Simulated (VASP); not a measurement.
# Pt3Pb (Pm-3m) in VASP: settings compared

Aim: see how the results for Pt3Pb move with the level of theory and the settings. Levels: PBEsol, PBEsol+D3(BJ). Tasks: relaxation of cell and atoms.

All numbers are computed with VASP 6.6.1; they aren't measurements. Logs are shortened: lines on timing, memory, paths and dates and some standing lists are left out, and cuts for length are marked.

### 1 The cell of the first run

Symmetry: Pm-3m, No. 221, cubic system. The conventional cell has a = 4.058 Å, b = 4.058 Å, c = 4.058 Å, α = 90.00°, β = 90.00°, γ = 90.00°. Pt (site symmetry 4/mmm) has 8 Pt at 2.87 Å and 4 Pb at 2.87 Å within 3.8 Å. Pb (site symmetry m-3m) has 12 Pt at 2.87 Å within 3.8 Å.

### 2 Relaxation of cell and atoms, PBEsol

Input file INCAR:

```
SYSTEM = Pt3Pb
ALGO = Normal ; EDIFF = 1E-6
EDIFFG = -0.01 ; ENCUT = 600
GGA = PS ; IBRION = 2
ISIF = 3 ; ISMEAR = -1
LASPH = .TRUE. ; LCHARG = .FALSE.
LREAL = .FALSE. ; LWAVE = .FALSE.
NELM = 80 ; NSW = 80
PREC = Accurate ; SIGMA = 0.05
```

Input file KPOINTS:

```
k-points
0
G
  5 5 5
  0 0 0
```

Input file POSCAR:

```
Pt3Pb
1.0
    4.0580000000      0.0000000000      0.0000000000
    0.0000000000      4.0580000000      0.0000000000
    0.0000000000      0.0000000000      4.0580000000
Pt Pb
3 1
Direct
    0.0000000000      0.5000000000      0.5000000000
    0.5000000000      0.0000000000      0.5000000000
    0.5000000000      0.5000000000      0.0000000000
    0.0000000000      0.0000000000      0.0000000000
```

Potentials or basis: VASP PAW PBE potentials, release 64 (Pt, Pb_d).

The run is started by

```sh
$ cat potpaw_PBE.64/Pt/POTCAR potpaw_PBE.64/Pb_d/POTCAR > POTCAR
$ mpirun -np 1 vasp_std > vasp.out
```

OUTCAR:

```text
SYSTEM = Pt3Pb
   EDIFF = 1E-6
   EDIFFG = -0.01
   ENCUT = 600
   GGA = PS
   IBRION = 2
   ISIF = 3
   ISMEAR = -1
   LASPH = .TRUE.
   LREAL = .FALSE.
   NELM = 80
   NSW = 80
   PREC = Accurate

 ion  position               nearest neighbor table
   1  0.000  0.500  0.500-   2 2.87   3 2.87   4 2.87   3 2.87   4 2.87   2 2.87   4 2.87   4 2.87
                             2 2.87   3 2.87   3 2.87   2 2.87
   2  0.500  0.000  0.500-   1 2.87   3 2.87   4 2.87   3 2.87   4 2.87   1 2.87   3 2.87   3 2.87
                             1 2.87   4 2.87   4 2.87   1 2.87
   3  0.500  0.500  0.000-   1 2.87   2 2.87   4 2.87   1 2.87   2 2.87   2 2.87   4 2.87   2 2.87
                             1 2.87   4 2.87   1 2.87   4 2.87
   4  0.000  0.000  0.000-   1 2.87   2 2.87   3 2.87   1 2.87   2 2.87   1 2.87   3 2.87   1 2.87
                             2 2.87   3 2.87   2 2.87   3 2.87

  LATTYP: Found a simple cubic cell.
 ALAT       =     4.0580000000

  Lattice vectors:

 A1 = (   4.0580000000,   0.0000000000,   0.0000000000)
 A2 = (   0.0000000000,   4.0580000000,   0.0000000000)
 A3 = (   0.0000000000,   0.0000000000,   4.0580000000)

Analysis of symmetry for initial positions (statically):
=====================================================================
 Subroutine PRICEL returns:
 Original cell was already a primitive cell.

 Routine SETGRP: Setting up the symmetry group for a
 simple cubic supercell.

 Subroutine GETGRP returns: Found 48 space group operations
 (whereof 48 operations were pure point group operations)
 out of a pool of 48 trial point group operations.

The static configuration has the point symmetry O_h .

Analysis of symmetry for dynamics (positions and initial velocities):
=====================================================================
 Subroutine PRICEL returns:
 Original cell was already a primitive cell.

 Routine SETGRP: Setting up the symmetry group for a
 simple cubic supercell.

 Subroutine GETGRP returns: Found 48 space group operations
 (whereof 48 operations were pure point group operations)
 out of a pool of 48 trial point group operations.

The dynamic configuration has the point symmetry O_h .

 Subroutine INISYM returns: Found 48 space group operations
 (whereof 48 operations are pure point group operations),
 and found     1 'primitive' translations

----------------------------------------------------------------------------------------

                                     Primitive cell

  volume of cell :      66.8246

  direct lattice vectors                    reciprocal lattice vectors
     4.058000000  0.000000000  0.000000000     0.246426811  0.000000000  0.000000000
     0.000000000  4.058000000  0.000000000     0.000000000  0.246426811  0.000000000
     0.000000000  0.000000000  4.058000000     0.000000000  0.000000000  0.246426811

  length of vectors
     4.058000000  4.058000000  4.058000000     0.246426811  0.246426811  0.246426811

  position of ions in fractional coordinates (direct lattice)
     0.000000000  0.500000000  0.500000000
     0.500000000  0.000000000  0.500000000
     0.500000000  0.500000000  0.000000000
     0.000000000  0.000000000  0.000000000

  ion indices of the primitive-cell ions
   primitive index   ion index
                 1           1
                 2           2
                 3           3
                 4           4

----------------------------------------------------------------------------------------

 KPOINTS: k-points

Automatic generation of k-mesh.
 Grid dimensions read from file:
 generate k-points for:    5    5    5

 Generating k-lattice:

  Cartesian coordinates                     Fractional coordinates (reciprocal lattice)
     0.049285362  0.000000000  0.000000000     0.200000000  0.000000000  0.000000000
     0.000000000  0.049285362  0.000000000     0.000000000  0.200000000  0.000000000
     0.000000000  0.000000000  0.049285362     0.000000000  0.000000000  0.200000000

  Length of vectors
     0.049285362  0.049285362  0.049285362

  Shift w.r.t. Gamma in fractional coordinates (k-lattice)
     0.000000000  0.000000000  0.000000000

 Subroutine IBZKPT returns following result:
 ===========================================

 Found     10 irreducible k-points:

 Following reciprocal coordinates:
            Coordinates               Weight
  0.000000  0.000000  0.000000      1.000000
  0.200000  0.000000  0.000000      6.000000
  0.400000  0.000000  0.000000      6.000000
  0.200000  0.200000  0.000000     12.000000
  0.400000  0.200000  0.000000     24.000000
  0.400000  0.400000  0.000000     12.000000
  0.200000  0.200000  0.200000      8.000000
  0.400000  0.200000  0.200000     24.000000
  0.400000  0.400000  0.200000     24.000000
  0.400000  0.400000  0.400000      8.000000
   k-points           NKPTS =     10   k-points in BZ     NKDIM =     10   number of bands    NBANDS=     26
   number of dos      NEDOS =    301   number of ions     NIONS =      4
   total plane-waves  NPLWV =  32768
   dimension x,y,z NGX =    32 NGY =   32 NGZ =   32
   dimension x,y,z NGXF=    64 NGYF=   64 NGZF=   64
   ions per type =               3   1
   NGX,Y,Z   is equivalent  to a cutoff of  13.11, 13.11, 13.11 a.u.
   NGXF,Y,Z  is equivalent  to a cutoff of  26.22, 26.22, 26.22 a.u.
 SYSTEM =  Pt3Pb
   PREC   = accura    normal or accurate (medium, high low for compatibility)
   ISTART =      0    job   : 0-new  1-cont  2-samecut
   ICHARG =      2    charge: 1-file 2-atom 10-const
   ISPIN  =      1    spin polarized calculation?
   LNONCOLLINEAR =      F non collinear calculations
   LSORBIT =      F    spin-orbit coupling
   LASPH  =      T    aspherical Exc in radial PAW
   ENCUT  =  600.0 eV  44.10 Ry    6.64 a.u.   8.10  8.10  8.10*2*pi/ulx,y,z
   NELM   =     80;   NELMIN=  2; NELMDL= -5     # of ELM steps
   EDIFF  = 0.1E-05   stopping-criterion for ELM
   LREAL  =      F    real-space projection
   EDIFFG = -.1E-01   stopping-criterion for IOM
   NSW    =     80    number of steps for IOM
   IBRION =      2    ionic relax: 0-MD 1-quasi-New 2-CG
   NFREE  =      1    steps in history (QN), initial steepest desc. (CG)
   ISIF   =      3    stress and relaxation
   ISYM   =      2    0-nonsym 1-usesym 2-fastsym
   POTIM  = 0.5000    time-step for ionic-motion
   TEBEG  =    0.0;   TEEND  =   0.0 temperature during run
   PSTRESS=    0.0 pullay stress
   NELECT =      44.0000    total number of electrons
   NUPDOWN=      -1.0000    fix difference up-down
   EMIN   =  10.00;   EMAX   =-10.00  energy-range for DOS
   EFERMI =   0.00;   METHOD = LEGACY
   ISMEAR =    -1;   SIGMA  =   0.05  broadening in eV -4-tet -1-fermi 0-gaus
   EFERMI_NEDOS =   21; number of points for ismear=-14 and -15
   IALGO  =     38    algorithm
   IMIX   =      4    mixing-type and parameters
     AMIX     =   0.40;   BMIX     =  1.00
     AMIX_MAG =   1.60;   BMIX_MAG =  1.00
  volume/ion in A,a.u.               =      16.71       112.74
  Fermi-wavevector in a.u.,A,eV,Ry     =   1.424231  2.691406 27.598508  2.028433
  Thomas-Fermi vector in A             =   2.544744
   LORBIT       =      0    0 simple, 1 ext, 2 COOP (PROOUT), +10 PAW based schemes
   GGA     = PS    functional components
   LHFCALC =     F    Hartree Fock is set to
   AEXX    =    0.0000 exact exchange contribution
   IVDW    =     0    specifies the selected vdW correction
   LEPSILON=     F    determine dielectric tensor
   LRPA    =     F    only Hartree local field effects (RPA)
 conjugate gradient relaxation of ions
 non-spin polarized calculation
  energy-cutoff  :      600.00
  volume of cell :       66.82
 maximum number of plane-waves:      2257
   NGX = 17   NGY = 17   NGZ = 17

--------------------------------------- Ionic step        1  -------------------------------------------

 number of electron      44.0000003 magnetization

 Free energy of the ion-electron system (eV)
  ---------------------------------------------------
  ext. energy  EPLUGINS =         0.00000000
  ---------------------------------------------------
  free energy    TOTEN  =       -25.20836760 eV

  energy without entropy =      -25.19568969  energy(sigma->0) =      -25.20202864

------------------------ aborting loop because EDIFF is reached ----------------------------------------

  FORCE on cell =-STRESS in cart. coord.  units (eV):
  Direction    XX          YY          ZZ          XY          YZ          ZX
  --------------------------------------------------------------------------------------
  -------------------------------------------------------------------------------------
  Total        0.5487968      0.5487968      0.5487968     -0.0000000     -0.0000000      0.0000000
  in kB       13.1578828     13.1578828     13.1578828     -0.0000000     -0.0000000      0.0000000
  external PRESSURE =      13.1578828 kB  Pullay stress =       0.0000000 kB
[... 61 lines left out ...]
  energy  without entropy=      -25.1887753837  energy(sigma->0) =      -25.19555433

--------------------------------------- Ionic step        3  -------------------------------------------

 number of electron      44.0000000 magnetization

 Free energy of the ion-electron system (eV)
  ---------------------------------------------------
  ext. energy  EPLUGINS =         0.00000000
  ---------------------------------------------------
  free energy    TOTEN  =       -25.21008504 eV

  energy without entropy =      -25.19712765  energy(sigma->0) =      -25.20360635

 E-fermi :  11.0328     XC(G=0): -13.1029

 val. band max:       10.9825319797   @ k =   0.4000   0.4000   0.4000
 cond. band min:      11.1351960017   @ k =   0.0000   0.0000   0.0000
 fundamental gap:      0.1526640220
 Fermi energy:        11.0327772729

 k-point     1 :       0.0000    0.0000    0.0000
  band No.  band energies     occupation
      1      -6.1835      2.00000
      2      -6.1835      2.00000
      3      -6.1284      2.00000
      4      -6.1284      2.00000
      5      -6.1284      2.00000
      6      -1.3188      2.00000
[... 310 lines left out ...]
  FREE ENERGIE OF THE ION-ELECTRON SYSTEM (eV)
  ---------------------------------------------------
  free  energy   TOTEN  =       -25.2100850416 eV

  energy  without entropy=      -25.1971276505  energy(sigma->0) =      -25.20360635

 reached required accuracy - stopping structural energy minimisation
```

Run time: 27 s. Hardware: 1 thread of Intel Xeon Platinum 8375C at 2.90GHz (Ice Lake), shared host; peak memory 0.19 GiB.

What came out:

```yaml
Free_energy: -25.2101 eV
Relaxed_volume: 16.81 Å³/atom
Relaxed_cell: a = 4.067 Å, b = 4.067 Å, c = 4.067 Å, α = 90.00°, β = 90.00°, γ = 90.00°
Space_group_after_relaxing_to_0.1_Å: Pm-3m (No. 221)
Energy_gained_by_relaxing: 0.4 meV/atom
Ionic_steps: 3
Pressure_after_relaxing: 0.0 GPa
Band_gap_on_the_k_mesh: zero (bands 22 and 23 overlap by 0.16 eV)
```

Step by step:
| step | energy change (eV) | largest force (eV/Å) | pressure (GPa) | volume (Å³) |
| --- | --- | --- | --- | --- |
| 1 | 0.0000 | 0.0000 | 1.32 | 66.82 |
| 2 | 0.0060 | 0.0000 | -2.68 | 68.16 |
| 3 | -0.0017 | 0.0000 | 0.00 | 67.25 |

Final structure:
```xyz
4
Lattice="4.0666 0.0000 0.0000 0.0000 4.0666 0.0000 0.0000 0.0000 4.0666" Properties=species:S:1:pos:R:3 pbc="T T T"
Pt    0.0000    2.0333    2.0333
Pt    2.0333    0.0000    2.0333
Pt    2.0333    2.0333    0.0000
Pb    0.0000    0.0000    0.0000
```

Levels at points of the mesh, in eV from the Fermi level:
| k point | band 19 | band 20 | band 21 | band 22 | band 23 | band 24 | band 25 | band 26 |
| --- | --- | --- | --- | --- | --- | --- | --- | --- |
| (0.00, 0.00, 0.00) | -0.97 | -0.97 | -0.38 | 0.10 | 0.10 | 0.10 | 1.56 | 6.09 |

Caveat: the PAW data sets were made with another functional, which shifts forces and pressure a little; spin-orbit coupling is left out, which moves the levels of the heavy elements. Zero-point motion and thermal expansion aren't in these numbers.

### 3 Relaxation of cell and atoms, PBEsol+D3(BJ)

Input file INCAR:

```
PREC     = Accurate       # precision mode
ENCUT    = 600            # plane-wave cutoff, eV
EDIFF    = 1E-7           # SCF threshold, eV
ISMEAR   = -1             # smearing method
SIGMA    = 0.05           # smearing width, eV
LREAL    = False          # projectors in reciprocal space
LASPH    = True           # aspherical terms in the spheres
NELM     = 100            # most SCF steps
ALGO     = Normal         # electronic algorithm
ISIF     = 3              # what is computed and relaxed
LWAVE    = False          # write WAVECAR
LCHARG   = False          # write CHGCAR
GGA      = PS             # functional
IVDW     = 12             # dispersion correction
IBRION   = 2              # ionic algorithm
NSW      = 80             # ionic steps
EDIFFG   = -0.01          # ionic threshold
```

Input file KPOINTS:

```
regular mesh
0
Gamma
  5 5 5
```

POSCAR is that of step 2.

Potentials or basis: VASP PAW PBE potentials, release 64 (Pt, Pb_d).

The run is started by

```sh
$ cat potpaw_PBE.64/Pt/POTCAR potpaw_PBE.64/Pb_d/POTCAR > POTCAR
$ mpirun -np 1 vasp_std > vasp.out
```

Run time: 45 s. Hardware: 1 thread of Intel Xeon Platinum 8375C at 2.90GHz (Ice Lake), shared host; peak memory 0.2 GiB.

The run converged. Its results:

| Property | Result |
| --- | --- |
| Free energy | -28.0741 eV |
| Relaxed volume | 16.28 Å³/atom |
| Relaxed cell | a = 4.023 Å, b = 4.023 Å, c = 4.023 Å, α = 90.00°, β = 90.00°, γ = 90.00° |
| Space group after relaxing (to 0.1 Å) | Pm-3m (No. 221) |
| Energy gained by relaxing | 7.7 meV/atom |
| Ionic steps | 4 |
| Pressure after relaxing | 0.0 GPa |
| Band gap on the k mesh | zero (bands 22 and 23 overlap by 0.19 eV) |
| Dispersion energy per atom | -0.728 eV |

The path:
| step | energy change (eV) | largest force (eV/Å) | pressure (GPa) | volume (Å³) |
| --- | --- | --- | --- | --- |
| 1 | 0.0000 | 0.0000 | -5.57 | 66.82 |
| 2 | 0.1465 | 0.0000 | 16.13 | 61.36 |
| 3 | -0.0306 | 0.0000 | -0.12 | 65.15 |
| 4 | -0.0306 | 0.0000 | 0.00 | 65.11 |

Final structure:
```yaml
crystal:
  lattice:
    - [4.02309, 0.00000, 0.00000]
    - [0.00000, 4.02309, 0.00000]
    - [0.00000, 0.00000, 4.02309]
  atoms:
    - { symbol: Pt, position: [0.00000, 0.50000, 0.50000] }
    - { symbol: Pt, position: [0.50000, 0.00000, 0.50000] }
    - { symbol: Pt, position: [0.50000, 0.50000, 0.00000] }
    - { symbol: Pb, position: [0.00000, 0.00000, 0.00000] }
```

Levels at points of the mesh, in eV from the Fermi level:
```
           k point  band 20  band 21  band 22  band 23  band 24  band 25
(0.00, 0.00, 0.00)    -1.09    -0.39     0.12     0.12     0.12     1.79
```

Caveat: the PAW data sets were made with another functional, which shifts forces and pressure a little; spin-orbit coupling is left out, which moves the levels of the heavy elements.

The gap in the log of VASP goes by the Fermi energy; the results here count the filled bands.